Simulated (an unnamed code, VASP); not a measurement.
**Cross-check of Ga36CN35 between VASP and the unnamed code**

One calculation is typed for both programs; each brings its own data sets and cutoff. How far apart do they land? The structure shown is the end of the VASP relaxation below.

Program: the unnamed code. Level of theory: plane waves, with VASP 6.6.1 beside it; single point at PBEsol. Results are calculated unless marked as measured.

### Step 1. The starting structure

The cell holds 72 atoms: 36 Ga, 1 C and 35 N. Its edges and angles: a = 9.652 Å, b = 9.652 Å, c = 10.473 Å, α = 90.0°, β = 90.0°, γ = 120.0°. It derives from GaN. Nearest the centre at fractional (0.222, 0.111, 0.438): C37 at 0.01 Å, Ga25 at 1.97 Å, Ga23 at 1.97 Å, Ga19 at 1.97 Å, Ga1 at 1.97 Å, N53 at 3.23 Å, N43 at 3.23 Å, N39 at 3.23 Å.

Structure file:

```xyz
72
Lattice="9.6519 0.0000 0.0000 -4.8260 8.3588 0.0000 0.0000 0.0000 10.4726" Properties=species:S:1:pos:R:3 pbc="T T T"
Ga    1.6072    0.9287    2.6125
Ga    1.6077    0.9256    7.8400
Ga   -0.0001    3.7063    2.6127
Ga    0.0016    3.7185    7.8544
Ga   -1.6144    6.5053    2.6130
Ga   -1.6008    6.4975    7.8561
Ga    4.8176    0.9321    2.6119
Ga    4.8296    0.9243    7.8533
Ga    3.2173    3.7065    2.6119
Ga    3.2172    3.7199    7.8543
Ga    1.6097    6.5010    2.6150
Ga    1.6098    6.4996    7.8489
Ga    8.0483    0.9317    2.6122
Ga    8.0375    0.9230    7.8532
Ga    6.4349    3.7139    2.6131
Ga    6.4364    3.7141    7.8545
Ga    4.8335    6.5048    2.6124
Ga    4.8219    6.4982    7.8533
Ga    0.0028    1.8566    5.2501
Ga   -0.0033    1.8570   10.4539
Ga   -1.6105    4.6430    5.2394
Ga   -1.6073    4.6423    0.0004
Ga   -3.2151    7.4339    5.2491
Ga   -3.2169    7.4253   10.4554
Ga    3.2132    1.8561    5.2493
Ga    3.2183    1.8567   10.4526
Ga    1.6096    4.6410    5.2271
Ga    1.6093    4.6436    0.0013
Ga   -0.0003    7.4333    5.2252
Ga    0.0039    7.4277    0.0011
Ga    6.4344    1.8645    5.2378
Ga    6.4326    1.8563   10.4720
Ga    4.8306    4.6415    5.2372
Ga    4.8261    4.6423   10.4722
Ga    3.2220    7.4326    5.2251
Ga    3.2178    7.4278   10.4710
C     1.6077    0.9292    4.5722
N     1.6075    0.9268    9.8122
N    -0.0070    3.7237    4.5865
N     0.0014    3.7202    9.8229
N    -1.6030    6.4911    4.5867
N    -1.6003    6.4971    9.8243
N     4.8368    0.9337    4.5855
N     4.8307    0.9231    9.8227
N     3.2262    3.7234    4.5856
N     3.2172    3.7206    9.8231
N     1.6109    6.5013    4.5871
N     1.6099    6.4994    9.8228
N     8.0314    0.9333    4.5863
N     8.0352    0.9234    9.8216
N     6.4367    3.7172    4.5877
N     6.4350    3.7143    9.8257
N     4.8251    6.4908    4.5861
N     4.8205    6.4959    9.8215
N    -0.0115    1.8620    1.9381
N    -0.0144    1.8631    7.2271
N    -1.6081    4.6436    1.9718
N    -1.6090    4.6417    7.2070
N    -3.2162    7.4186    1.9387
N    -3.2148    7.4116    7.2265
N     3.2257    1.8628    1.9386
N     3.2297    1.8646    7.2270
N     1.6082    4.6422    1.9739
N     1.6095    4.6432    7.2012
N     0.0005    7.4294    1.9735
N     0.0027    7.4287    7.1997
N     6.4331    1.8566    1.9709
N     6.4337    1.8595    7.2061
N     4.8262    4.6433    1.9711
N     4.8287    4.6412    7.2060
N     3.2189    7.4296    1.9724
N     3.2174    7.4274    7.1992
```

### Step 2. VASP: relaxation, PBEsol

This run makes the geometry at which the two programs are then compared.

Lines of VASP's logs that name or quote its potential files are left out.

Input file INCAR:

```
SYSTEM = Ga36CN35
PREC = Normal
ENCUT = 400
EDIFF = 1E-05
NELM = 120
ISMEAR = 0
SIGMA = 0.05
LREAL = Auto
ALGO = Fast
GGA = PS
NBANDS = 200
ISPIN = 2
MAGMOM = 0.6 0 0 0 0 0 0 0 0 0 0 0 0 0 0 0 0 0 0 0 0 0 0.6 0 0.6 0 0 0 0 0 0 0 0 0 0 0 0.6 0 0 0 0 0 0 0 0 0 0 0 0 0 0 0 0 0 0 0 0 0 0 0 0 0 0 0 0 0 0 0 0 0 0 0
LORBIT = 11
LWAVE = True
LCHARG = .TRUE.
NCORE = 8
IBRION = 2
NSW = 50
ISIF = 2
EDIFFG = -0.03
POTIM = 0.4
MAXMIX = 40
ISYM = 0
```

Input file POSCAR:

```
Ga36CN35
1.0
    9.6519319482      0.0000000000      0.0000000000
   -4.8259659741      8.3588182626      0.0000000000
    0.0000000000      0.0000000000     10.4725957032
Ga C N
36 1 35
Direct
    0.2223759500      0.1106369800      0.2514216500
    0.2215870100      0.1091885800      0.7506229100
    0.2222222200      0.4444444400      0.2495870800
    0.2222222200      0.4444444400      0.7495870800
    0.2222222200      0.7777777800      0.2495870800
    0.2222222200      0.7777777800      0.7495870800
    0.5555555600      0.1111111100      0.2495870800
    0.5555555600      0.1111111100      0.7495870800
    0.5555555600      0.4444444400      0.2495870800
    0.5555555600      0.4444444400      0.7495870800
    0.5555555600      0.7777777800      0.2495870800
    0.5555555600      0.7777777800      0.7495870800
    0.8888888900      0.1111111100      0.2495870800
    0.8888888900      0.1111111100      0.7495870800
    0.8888888900      0.4444444400      0.2495870800
    0.8888888900      0.4444444400      0.7495870800
    0.8888888900      0.7777777800      0.2495870800
    0.8888888900      0.7777777800      0.7495870800
    0.1078157000      0.2236403200      0.5008184800
    0.1111111100      0.2222222200      0.9995870800
    0.1111111100      0.5555555600      0.4995870800
    0.1111111100      0.5555555600      0.9995870800
    0.1184022400      0.8936277000      0.5014013900
    0.1111111100      0.8888888900      0.9995870800
    0.4464561000      0.2200045400      0.5048064500
    0.4444444400      0.2222222200      0.9995870800
    0.4444444400      0.5555555600      0.4995870800
    0.4444444400      0.5555555600      0.9995870800
    0.4444444400      0.8888888900      0.4995870800
    0.4444444400      0.8888888900      0.9995870800
    0.7777777800      0.2222222200      0.4995870800
    0.7777777800      0.2222222200      0.9995870800
    0.7777777800      0.5555555600      0.4995870800
    0.7777777800      0.5555555600      0.9995870800
    0.7777777800      0.8888888900      0.4995870800
    0.7777777800      0.8888888900      0.9995870800
    0.2159217100      0.1124978000      0.4362467400
    0.2222222200      0.1111111100      0.9379129200
    0.2230189300      0.4417226400      0.4419834900
    0.2222222200      0.4444444400      0.9379129200
    0.2261849000      0.7808072000      0.4381294700
    0.2222222200      0.7777777800      0.9379129200
    0.5515972100      0.1120387000      0.4362842400
    0.5555555600      0.1111111100      0.9379129200
    0.5590435400      0.4491907800      0.4378730600
    0.5555555600      0.4444444400      0.9379129200
    0.5555555600      0.7777777800      0.4379129200
    0.5555555600      0.7777777800      0.9379129200
    0.8892376100      0.1098229600      0.4324654600
    0.8888888900      0.1111111100      0.9379129200
    0.8888888900      0.4444444400      0.4379129200
    0.8888888900      0.4444444400      0.9379129200
    0.8896331300      0.7773970800      0.4345162800
    0.8888888900      0.7777777800      0.9379129200
    0.1090399600      0.2213746600      0.1931164300
    0.1111117600      0.2225331000      0.6836530200
    0.1111111100      0.5555555600      0.1879129200
    0.1111111100      0.5555555600      0.6879129200
    0.1127439000      0.8883426600      0.1836907900
    0.1108366700      0.8819442700      0.6872255900
    0.4419373300      0.2184793700      0.1896692800
    0.4430378200      0.2206542900      0.6894020700
    0.4444444400      0.5555555600      0.1879129200
    0.4444444400      0.5555555600      0.6879129200
    0.4444444400      0.8888888900      0.1879129200
    0.4444444400      0.8888888900      0.6879129200
    0.7777777800      0.2222222200      0.1879129200
    0.7777777800      0.2222222200      0.6879129200
    0.7777777800      0.5555555600      0.1879129200
    0.7777777800      0.5555555600      0.6879129200
    0.7777777800      0.8888888900      0.1879129200
    0.7777777800      0.8888888900      0.6879129200
```

Input file KPOINTS:

```
Automatic mesh
0
Gamma
2 2 1
0 0 0
```

Potentials, in the order of the species: Ga, C and N (PBE family, release 64).

Run with:

```sh
$ mpirun -np 8 vasp_std
```

Numbers of over 12 decimals in the logs are rounded to 6 here.

The program printed:

```text
[banner, memory and clock lines left out]
running    8 mpi-ranks, on    1 nodes
[...]
|                                                                             |
|           W    W    AA    RRRRR   N    N  II  N    N   GGGG   !!!           |
|           W    W   A  A   R    R  NN   N  II  NN   N  G    G  !!!           |
|           W    W  A    A  R    R  N N  N  II  N N  N  G       !!!           |
|           W WW W  AAAAAA  RRRRR   N  N N  II  N  N N  G  GGG   !            |
|           WW  WW  A    A  R   R   N   NN  II  N   NN  G    G                |
|           W    W  A    A  R    R  N    N  II  N    N   GGGG   !!!           |
|                                                                             |
|     For optimal performance we recommend to set                             |
|       NCORE = 2 up to number-of-cores-per-socket                            |
|     NCORE specifies how many cores store one orbital (NPAR=cpu/NCORE).      |
|     This setting can greatly improve the performance of VASP for DFT.       |
[...]
RMM:  16    -0.467289353263E+03   -0.64110E-05   -0.70636E-05  2793   0.142E-02
   1 F= -.46728935E+03 E0= -.46728621E+03  d E =-.467289E+03  mag=     0.9799
[... from here on, the cycles between the ionic steps are left out ...]
   3 F= -.46769399E+03 E0= -.46768947E+03  d E =-.404639E+00  mag=     0.0057
   4 F= -.46772678E+03 E0= -.46772271E+03  d E =-.327918E-01  mag=     0.0027
   5 F= -.46772746E+03 E0= -.46772340E+03  d E =-.334635E-01  mag=     0.0003
   6 F= -.46773889E+03 E0= -.46773505E+03  d E =-.114302E-01  mag=    -0.0024
   7 F= -.46774104E+03 E0= -.46773731E+03  d E =-.135826E-01  mag=     0.0010
   8 F= -.46774638E+03 E0= -.46774279E+03  d E =-.533821E-02  mag=     0.0000
   9 F= -.46774690E+03 E0= -.46774336E+03  d E =-.586462E-02  mag=     0.0014
  10 F= -.46774884E+03 E0= -.46774535E+03  d E =-.193925E-02  mag=     0.0016
  11 F= -.46774886E+03 E0= -.46774537E+03  d E =-.195358E-02  mag=     0.0002
  12 F= -.46774966E+03 E0= -.46774615E+03  d E =-.801592E-03  mag=     0.0001
  13 F= -.46774967E+03 E0= -.46774616E+03  d E =-.808803E-03  mag=    -0.0001
  14 F= -.46775014E+03 E0= -.46774667E+03  d E =-.469540E-03  mag=    -0.0002
  15 F= -.46775014E+03 E0= -.46774667E+03  d E =-.471008E-03  mag=    -0.0003
[...]
reached required accuracy - stopping structural energy minimisation
 writing wavefunctions
```

From OUTCAR (step 2):

```text
  FREE ENERGIE OF THE ION-ELECTRON SYSTEM (eV)
  ---------------------------------------------------
  free  energy   TOTEN  =      -467.7501365898 eV

  energy  without entropy=     -467.7431972935  energy(sigma->0) =     -467.74666694

 reached required accuracy - stopping structural energy minimisation

 magnetization (x)
# of ion       s       p       d       tot
------------------------------------------
    1       -0.000  -0.000   0.000  -0.000
    2       -0.000  -0.000  -0.000  -0.000
    3       -0.000  -0.000   0.000  -0.000
    4        0.000  -0.000   0.000  -0.000
    5       -0.000  -0.000   0.000  -0.000
    6       -0.000  -0.000   0.000  -0.000
    7       -0.000  -0.000   0.000  -0.000
    8       -0.000  -0.000   0.000  -0.000
    9       -0.000  -0.000   0.000  -0.000
   10       -0.000  -0.000   0.000  -0.000
   11        0.000   0.000   0.000   0.000
   12        0.000   0.000   0.000   0.000
   13       -0.000  -0.000   0.000  -0.000
[...]
--------------------------------------------------
tot         -0.000   0.000   0.000   0.000
```

The PAW data sets were made with PBE, which is usual practice but a small mismatch for other functionals. The data set Ga keeps the semicore shell frozen, which is cheaper and a little less accurate.

(Continued in part 2 of 2.)

[Lines on the potential files, build, host, timing and source positions are cut from VASP's logs without a mark.]

[Logs are printed without paths, hosts, clocks, repeated set-up lines and the standing remarks that a program may print on its own settings, such as how far it seeks lower states.]

[Hosts, paths, dates, database ids (printed as entryN), source tags and the programs' standing remarks are cut or masked in the printed files.]
